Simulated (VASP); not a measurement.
# YTe (Fm-3m) in VASP: a series of runs

Runs on YTe. Level: PBEsol. Tasks: single point.

All numbers are computed with VASP 6.6.1; they aren't measurements. Logs are shortened: lines on timing, memory, paths and dates and some standing lists are left out, and cuts for length are marked.

**1. The structure**

Symmetry: Fm-3m, No. 225, cubic system. Conventional cell: a = 6.095 Å, b = 6.095 Å, c = 6.095 Å, α = 90.00°, β = 90.00°, γ = 90.00°. Around Y (site symmetry m-3m) lie 6 Te at 3.05 Å. Te (site symmetry m-3m) is surrounded by 6 Y at 3.05 Å.

**2. Single point, PBEsol**

The input, INCAR:

```
PREC = Accurate
ENCUT = 520
EDIFF = 1E-6
ISMEAR = 0
SIGMA = 0.15
LREAL = F
LASPH = T
NELM = 100
ALGO = Fast
ISIF = 2
LWAVE = F
LCHARG = F
GGA = PS
NBANDS = 16
```

The input, KPOINTS:

```
Automatic mesh
0
Gamma
  16 16 16
```

The input, POSCAR:

```
YTe
1.0
    0.0000000000      3.0475000000      3.0475000000
    3.0475000000      0.0000000000      3.0475000000
    3.0475000000      3.0475000000      0.0000000000
Y Te
1 1
Direct
    0.0000000000      0.0000000000      0.0000000000
    0.5000000000      0.5000000000      0.5000000000
```

Potentials or basis: VASP PAW PBE potentials, release 64 (Y_sv, Te).

Started as:

```sh
$ cat potpaw_PBE.64/Y_sv/POTCAR potpaw_PBE.64/Te/POTCAR > POTCAR
$ mpirun -np 1 vasp_std > vasp.out
```

OUTCAR:

```text
PREC = Accurate
   ENCUT = 520
   EDIFF = 1E-6
   ISMEAR = 0
   LREAL = F
   LASPH = T
   NELM = 100
   ISIF = 2
   GGA = PS

 ion  position               nearest neighbor table
   1  0.000  0.000  0.000-   2 3.05   2 3.05   2 3.05   2 3.05   2 3.05   2 3.05
   2  0.500  0.500  0.500-   1 3.05   1 3.05   1 3.05   1 3.05   1 3.05   1 3.05

  LATTYP: Found a face centered cubic cell.
 ALAT       =     6.0950000000

  Lattice vectors:

 A1 = (   0.0000000000,   3.0475000000,   3.0475000000)
 A2 = (   3.0475000000,   0.0000000000,   3.0475000000)
 A3 = (   3.0475000000,   3.0475000000,   0.0000000000)

Analysis of symmetry for initial positions (statically):
=====================================================================
 Subroutine PRICEL returns:
 Original cell was already a primitive cell.

 Routine SETGRP: Setting up the symmetry group for a
 face centered cubic supercell.

 Subroutine GETGRP returns: Found 48 space group operations
 (whereof 48 operations were pure point group operations)
 out of a pool of 48 trial point group operations.

The static configuration has the point symmetry O_h .

Analysis of symmetry for dynamics (positions and initial velocities):
=====================================================================
 Subroutine PRICEL returns:
 Original cell was already a primitive cell.

 Routine SETGRP: Setting up the symmetry group for a
 face centered cubic supercell.

 Subroutine GETGRP returns: Found 48 space group operations
 (whereof 48 operations were pure point group operations)
 out of a pool of 48 trial point group operations.

The dynamic configuration has the point symmetry O_h .

 Subroutine INISYM returns: Found 48 space group operations
 (whereof 48 operations are pure point group operations),
 and found     1 'primitive' translations

----------------------------------------------------------------------------------------

                                     Primitive cell

  volume of cell :      56.6058

  direct lattice vectors                    reciprocal lattice vectors
     0.000000000  3.047500000  3.047500000    -0.164068909  0.164068909  0.164068909
     3.047500000  0.000000000  3.047500000     0.164068909 -0.164068909  0.164068909
     3.047500000  3.047500000  0.000000000     0.164068909  0.164068909 -0.164068909

  length of vectors
     4.309815831  4.309815831  4.309815831     0.284175686  0.284175686  0.284175686

  position of ions in fractional coordinates (direct lattice)
     0.000000000  0.000000000  0.000000000
     0.500000000  0.500000000  0.500000000

  ion indices of the primitive-cell ions
   primitive index   ion index
                 1           1
                 2           2

----------------------------------------------------------------------------------------

 KPOINTS: Automatic mesh

Automatic generation of k-mesh.
 Grid dimensions read from file:
 generate k-points for:   16   16   16

 Generating k-lattice:

  Cartesian coordinates                     Fractional coordinates (reciprocal lattice)
    -0.010254307  0.010254307  0.010254307     0.062500000  0.000000000  0.000000000
     0.010254307 -0.010254307  0.010254307     0.000000000  0.062500000  0.000000000
     0.010254307  0.010254307 -0.010254307     0.000000000  0.000000000  0.062500000

  Length of vectors
     0.017760980  0.017760980  0.017760980

  Shift w.r.t. Gamma in fractional coordinates (k-lattice)
     0.000000000  0.000000000  0.000000000

 Subroutine IBZKPT returns following result:
 ===========================================

 Found    145 irreducible k-points:

 Following reciprocal coordinates:
            Coordinates               Weight
  0.000000  0.000000  0.000000      1.000000
  0.062500  0.000000  0.000000      8.000000
  0.125000  0.000000  0.000000      8.000000
  0.187500  0.000000  0.000000      8.000000
  0.250000  0.000000  0.000000      8.000000
  0.312500  0.000000  0.000000      8.000000
[... 16 lines left out ...]
 -0.125000  0.062500  0.000000     24.000000
 -0.062500  0.062500  0.000000     12.000000
 [... further k-points ...]
   k-points           NKPTS =    145   k-points in BZ     NKDIM =    145   number of bands    NBANDS=     16
   number of dos      NEDOS =    301   number of ions     NIONS =      2
   total plane-waves  NPLWV =  32768
   dimension x,y,z NGX =    32 NGY =   32 NGZ =   32
   dimension x,y,z NGXF=    64 NGYF=   64 NGZF=   64
   ions per type =               1   1
   NGX,Y,Z   is equivalent  to a cutoff of  12.34, 12.34, 12.34 a.u.
   NGXF,Y,Z  is equivalent  to a cutoff of  24.69, 24.69, 24.69 a.u.
 SYSTEM =  unknown system
   PREC   = accura    normal or accurate (medium, high low for compatibility)
   ISTART =      0    job   : 0-new  1-cont  2-samecut
   ICHARG =      2    charge: 1-file 2-atom 10-const
   ISPIN  =      1    spin polarized calculation?
   LNONCOLLINEAR =      F non collinear calculations
   LSORBIT =      F    spin-orbit coupling
   LASPH  =      T    aspherical Exc in radial PAW
   ENCUT  =  520.0 eV  38.22 Ry    6.18 a.u.   8.01  8.01  8.01*2*pi/ulx,y,z
   NELM   =    100;   NELMIN=  2; NELMDL= -5     # of ELM steps
   EDIFF  = 0.1E-05   stopping-criterion for ELM
   LREAL  =      F    real-space projection
   EDIFFG = 0.1E-04   stopping-criterion for IOM
   NSW    =      0    number of steps for IOM
   IBRION =     -1    ionic relax: 0-MD 1-quasi-New 2-CG
   NFREE  =      0    steps in history (QN), initial steepest desc. (CG)
   ISIF   =      2    stress and relaxation
   ISYM   =      2    0-nonsym 1-usesym 2-fastsym
   POTIM  = 0.5000    time-step for ionic-motion
   TEBEG  =    0.0;   TEEND  =   0.0 temperature during run
   PSTRESS=    0.0 pullay stress
   NELECT =      17.0000    total number of electrons
   NUPDOWN=      -1.0000    fix difference up-down
   EMIN   =  10.00;   EMAX   =-10.00  energy-range for DOS
   EFERMI =   0.00;   METHOD = LEGACY
   ISMEAR =     0;   SIGMA  =   0.15  broadening in eV -4-tet -1-fermi 0-gaus
   EFERMI_NEDOS =   21; number of points for ismear=-14 and -15
   IALGO  =     68    algorithm
   IMIX   =      4    mixing-type and parameters
     AMIX     =   0.40;   BMIX     =  1.00
     AMIX_MAG =   1.60;   BMIX_MAG =  1.00
  volume/ion in A,a.u.               =      28.30       191.00
  Fermi-wavevector in a.u.,A,eV,Ry     =   1.096320  2.071745 16.353088  1.201918
  Thomas-Fermi vector in A             =   2.232660
   LORBIT       =      0    0 simple, 1 ext, 2 COOP (PROOUT), +10 PAW based schemes
   GGA     = PS    functional components
   LHFCALC =     F    Hartree Fock is set to
   AEXX    =    0.0000 exact exchange contribution
   IVDW    =     0    specifies the selected vdW correction
   LEPSILON=     F    determine dielectric tensor
   LRPA    =     F    only Hartree local field effects (RPA)
 non-spin polarized calculation
 RMM-DIIS sequential band-by-band and
 Gauss-broadening in eV      SIGMA  =   0.15
  energy-cutoff  :      520.00
  volume of cell :       56.61
 maximum number of plane-waves:      1546
   NGX = 17   NGY = 17   NGZ = 17

 number of electron      17.0000001 magnetization

 Free energy of the ion-electron system (eV)
  ---------------------------------------------------
  ext. energy  EPLUGINS =         0.00000000
  ---------------------------------------------------
  free energy    TOTEN  =       -13.09643198 eV

  energy without entropy =      -13.08294971  energy(sigma->0) =      -13.08969085

 E-fermi :   6.8873     XC(G=0): -10.0412

 val. band max:        6.8602688973   @ k =   0.4375   0.1875   0.0625
 cond. band min:       6.9134039760   @ k =  -0.3750   0.3125   0.0000
 fundamental gap:      0.0531350787
 Fermi energy:         6.8873039475

 k-point     1 :       0.0000    0.0000    0.0000
  band No.  band energies     occupation
      1     -36.7968      2.00000
      2     -16.8147      2.00000
      3     -16.8147      2.00000
      4     -16.8147      2.00000
      5      -6.3815      2.00000
      6       4.6969      2.00000
[... 8 lines left out ...]
     15      12.0837      0.00000
     16      17.3096      0.00000

 k-point     2 :       0.0625    0.0000    0.0000
  band No.  band energies     occupation
      1     -36.7966      2.00000
      2     -16.8203      2.00000
      3     -16.8149      2.00000
      4     -16.8149      2.00000
      5      -6.3455      2.00000
      6       4.3686      2.00000
[... 8 lines left out ...]
     15      12.2238      0.00000
     16      16.3197      0.00000

 k-point     3 :       0.1250    0.0000    0.0000
  band No.  band energies     occupation
      1     -36.7958      2.00000
      2     -16.8364      2.00000
      3     -16.8155      2.00000
      4     -16.8155      2.00000
      5      -6.2406      2.00000
      6       3.6680      2.00000
[... 8 lines left out ...]
     15      12.5972      0.00000
     16      15.3528      0.00000

 k-point     4 :       0.1875    0.0000    0.0000
  band No.  band energies     occupation
      1     -36.7947      2.00000
      2     -16.8603      2.00000
      3     -16.8165      2.00000
      4     -16.8165      2.00000
      5      -6.0765      2.00000
      6       2.8865      2.00000
[... 8 lines left out ...]
     15      12.9817      0.00000
     16      14.7264      0.00000

 k-point     5 :       0.2500    0.0000    0.0000
  band No.  band energies     occupation
      1     -36.7934      2.00000
      2     -16.8881      2.00000
      3     -16.8177      2.00000
      4     -16.8177      2.00000
      5      -5.8700      2.00000
      6       2.1397      2.00000
[... 8 lines left out ...]
     15      13.0476      0.00000
     16      14.2635      0.00000

 k-point     6 :       0.3125    0.0000    0.0000
  band No.  band energies     occupation
      1     -36.7921      2.00000
      2     -16.9156      2.00000
      3     -16.8188      2.00000
      4     -16.8188      2.00000
      5      -5.6460      2.00000
      6       1.4854      2.00000
[... 8 lines left out ...]
     15      13.4360      0.00000
     16      13.4528      0.00000

 k-point     7 :       0.3750    0.0000    0.0000
  band No.  band energies     occupation
      1     -36.7910      2.00000
      2     -16.9386      2.00000
      3     -16.8198      2.00000
      4     -16.8198      2.00000
      5      -5.4384      2.00000
      6       0.9684      2.00000
[... 8 lines left out ...]
     15      12.7378      0.00000
     16      12.7378      0.00000

 k-point     8 :       0.4375    0.0000    0.0000
  band No.  band energies     occupation
      1     -36.7903      2.00000
      2     -16.9539      2.00000
      3     -16.8204      2.00000
      4     -16.8204      2.00000
      5      -5.2882      2.00000
      6       0.6324      2.00000
[... 8 lines left out ...]
     15      12.3409      0.00000
     16      12.3410      0.00000

 k-point     9 :       0.5000    0.0000    0.0000
  band No.  band energies     occupation
      1     -36.7900      2.00000
      2     -16.9592      2.00000
      3     -16.8207      2.00000
      4     -16.8207      2.00000
      5      -5.2328      2.00000
      6       0.5151      2.00000
[... 8 lines left out ...]
     15      12.3004      0.00000
     16      12.3004      0.00000
[... 172 lines left out ...]
 k-point    19 :      -0.3750    0.0625    0.0000
  band No.  band energies     occupation
      1     -36.7906      2.00000
      2     -16.9427      2.00000
      3     -16.8256      2.00000
      4     -16.8190      2.00000
      5      -5.3794      2.00000
      6       0.8658      2.00000
[... 8 lines left out ...]
     15      12.3593      0.00000
     16      12.7688      0.00000

 k-point    20 :      -0.3125    0.0625    0.0000
  band No.  band energies     occupation
      1     -36.7916      2.00000
      2     -16.9226      2.00000
      3     -16.8254      2.00000
      4     -16.8172      2.00000
      5      -5.5648      2.00000
      6       1.3022      2.00000
[... 8 lines left out ...]
     15      13.1471      0.00000
     16      13.1915      0.00000

 k-point    21 :      -0.2500    0.0625    0.0000
  band No.  band energies     occupation
      1     -36.7928      2.00000
      2     -16.8971      2.00000
      3     -16.8245      2.00000
      4     -16.8156      2.00000
      5      -5.7798      2.00000
      6       1.8796      2.00000
[... 8 lines left out ...]
     15      13.1918      0.00000
     16      13.7472      0.00000

 k-point    22 :      -0.1875    0.0625    0.0000
  band No.  band energies     occupation
      1     -36.7941      2.00000
      2     -16.8700      2.00000
      3     -16.8229      2.00000
      4     -16.8144      2.00000
      5      -5.9887      2.00000
      6       2.5501      2.00000
[... 8 lines left out ...]
     15      13.1047      0.00000
     16      14.1403      0.00000

 k-point    23 :      -0.1250    0.0625    0.0000
  band No.  band energies     occupation
      1     -36.7953      2.00000
      2     -16.8455      2.00000
      3     -16.8207      2.00000
      4     -16.8139      2.00000
      5      -6.1642      2.00000
      6       3.2574      2.00000
[... 8 lines left out ...]
     15      12.8443      0.00000
     16      14.7303      0.00000

 k-point    24 :      -0.0625    0.0625    0.0000
  band No.  band energies     occupation
      1     -36.7962      2.00000
      2     -16.8280      2.00000
      3     -16.8179      2.00000
      4     -16.8140      2.00000
      5      -6.2871      2.00000
      6       3.9188      2.00000
[... 8 lines left out ...]
     15      12.4432      0.00000
     16      15.6444      0.00000

 [... further k-points ...]

------------------------ aborting loop because EDIFF is reached ----------------------------------------

  FORCE on cell =-STRESS in cart. coord.  units (eV):
  Direction    XX          YY          ZZ          XY          YZ          ZX
  --------------------------------------------------------------------------------------
  -------------------------------------------------------------------------------------
  Total       -0.1457075     -0.1457075     -0.1457075     -0.0000000     -0.0000000     -0.0000000
  in kB       -4.1241208     -4.1241208     -4.1241208     -0.0000000     -0.0000000     -0.0000000
  external PRESSURE =      -4.1241208 kB  Pullay stress =       0.0000000 kB

 VOLUME and BASIS-vectors are now :
 -----------------------------------------------------------------------------
  energy-cutoff  :      520.00
  volume of cell :       56.61
      direct lattice vectors                 reciprocal lattice vectors
     0.000000000  3.047500000  3.047500000    -0.164068909  0.164068909  0.164068909
     3.047500000  0.000000000  3.047500000     0.164068909 -0.164068909  0.164068909
     3.047500000  3.047500000  0.000000000     0.164068909  0.164068909 -0.164068909

 POSITION                                       TOTAL-FORCE (eV/Angst)
 -----------------------------------------------------------------------------------
      0.00000      0.00000      0.00000         0.000000      0.000000      0.000000
      3.04750      3.04750      3.04750         0.000000      0.000000      0.000000
 -----------------------------------------------------------------------------------
    total drift:                                0.000000     -0.000000     -0.000000

  FREE ENERGIE OF THE ION-ELECTRON SYSTEM (eV)
  ---------------------------------------------------
  free  energy   TOTEN  =       -13.0964319835 eV

  energy  without entropy=      -13.0829497088  energy(sigma->0) =      -13.08969085
```

Run time: 2.2 min. Hardware: 1 thread of Intel Xeon Platinum 8488C (Sapphire Rapids), shared host; peak memory 0.3 GiB.

What came out:

| Item | Value |
| --- | --- |
| Free energy | -13.0964 eV |
| Pressure | -0.4 GPa |
| Band gap on the k mesh | none (metal or under the smearing width) |

Caveat: the PAW data sets were made with another functional, which shifts forces and pressure a little. The run has no spin-orbit coupling, so splittings on Te are missing.

**3. Single point, PBEsol**

The input, INCAR:

```
SYSTEM = YTe
ALGO = Normal
EDIFF = 1E-7
ENCUT = 520
GGA = PS
ISIF = 2
ISMEAR = 0
LASPH = .TRUE.
LCHARG = .FALSE.
LREAL = .FALSE.
LWAVE = .FALSE.
NBANDS = 16
NELM = 100
PREC = Accurate
SIGMA = 0.15
```

The input, KPOINTS:

```
k-points
0
G
  14 14 14
  0 0 0
```

POSCAR is that of step 2.

Potentials or basis: VASP PAW PBE potentials, release 64 (Y_sv, Te).

Started as:

```sh
$ cat potpaw_PBE.64/Y_sv/POTCAR potpaw_PBE.64/Te/POTCAR > POTCAR
$ mpirun -np 1 vasp_std > vasp.out
```

Run time: 86 s. Hardware: 1 thread of Intel Xeon Platinum 8488C (Sapphire Rapids), shared host; peak memory 0.26 GiB.

Results (log left out):

- Free energy: -13.0960 eV
- Pressure: -0.4 GPa
- Band gap on the k mesh: none (metal or under the smearing width)

Levels at points of the mesh, in eV from the Fermi level:
```csv
k point,band 5,band 6,band 7,band 8,band 9,band 10,band 11,band 12,band 13,band 14
"(0.00, 0.00, 0.00)",-13.26,-2.18,-2.18,-2.18,-0.27,-0.27,-0.27,0.34,0.34,1.44
"(0.50, 0.00, 0.00)",-12.11,-6.36,-4.15,-4.15,1.55,1.78,1.78,1.92,4.55,4.55
"(0.50, 0.50, 0.00)",-12.42,-5.13,-3.32,-3.32,-1.94,1.27,1.46,2.57,2.57,3.30
```

Caveat: the PAW data sets were made with another functional, which shifts forces and pressure a little. Spin-orbit coupling is left out, which matters for the levels of Te.
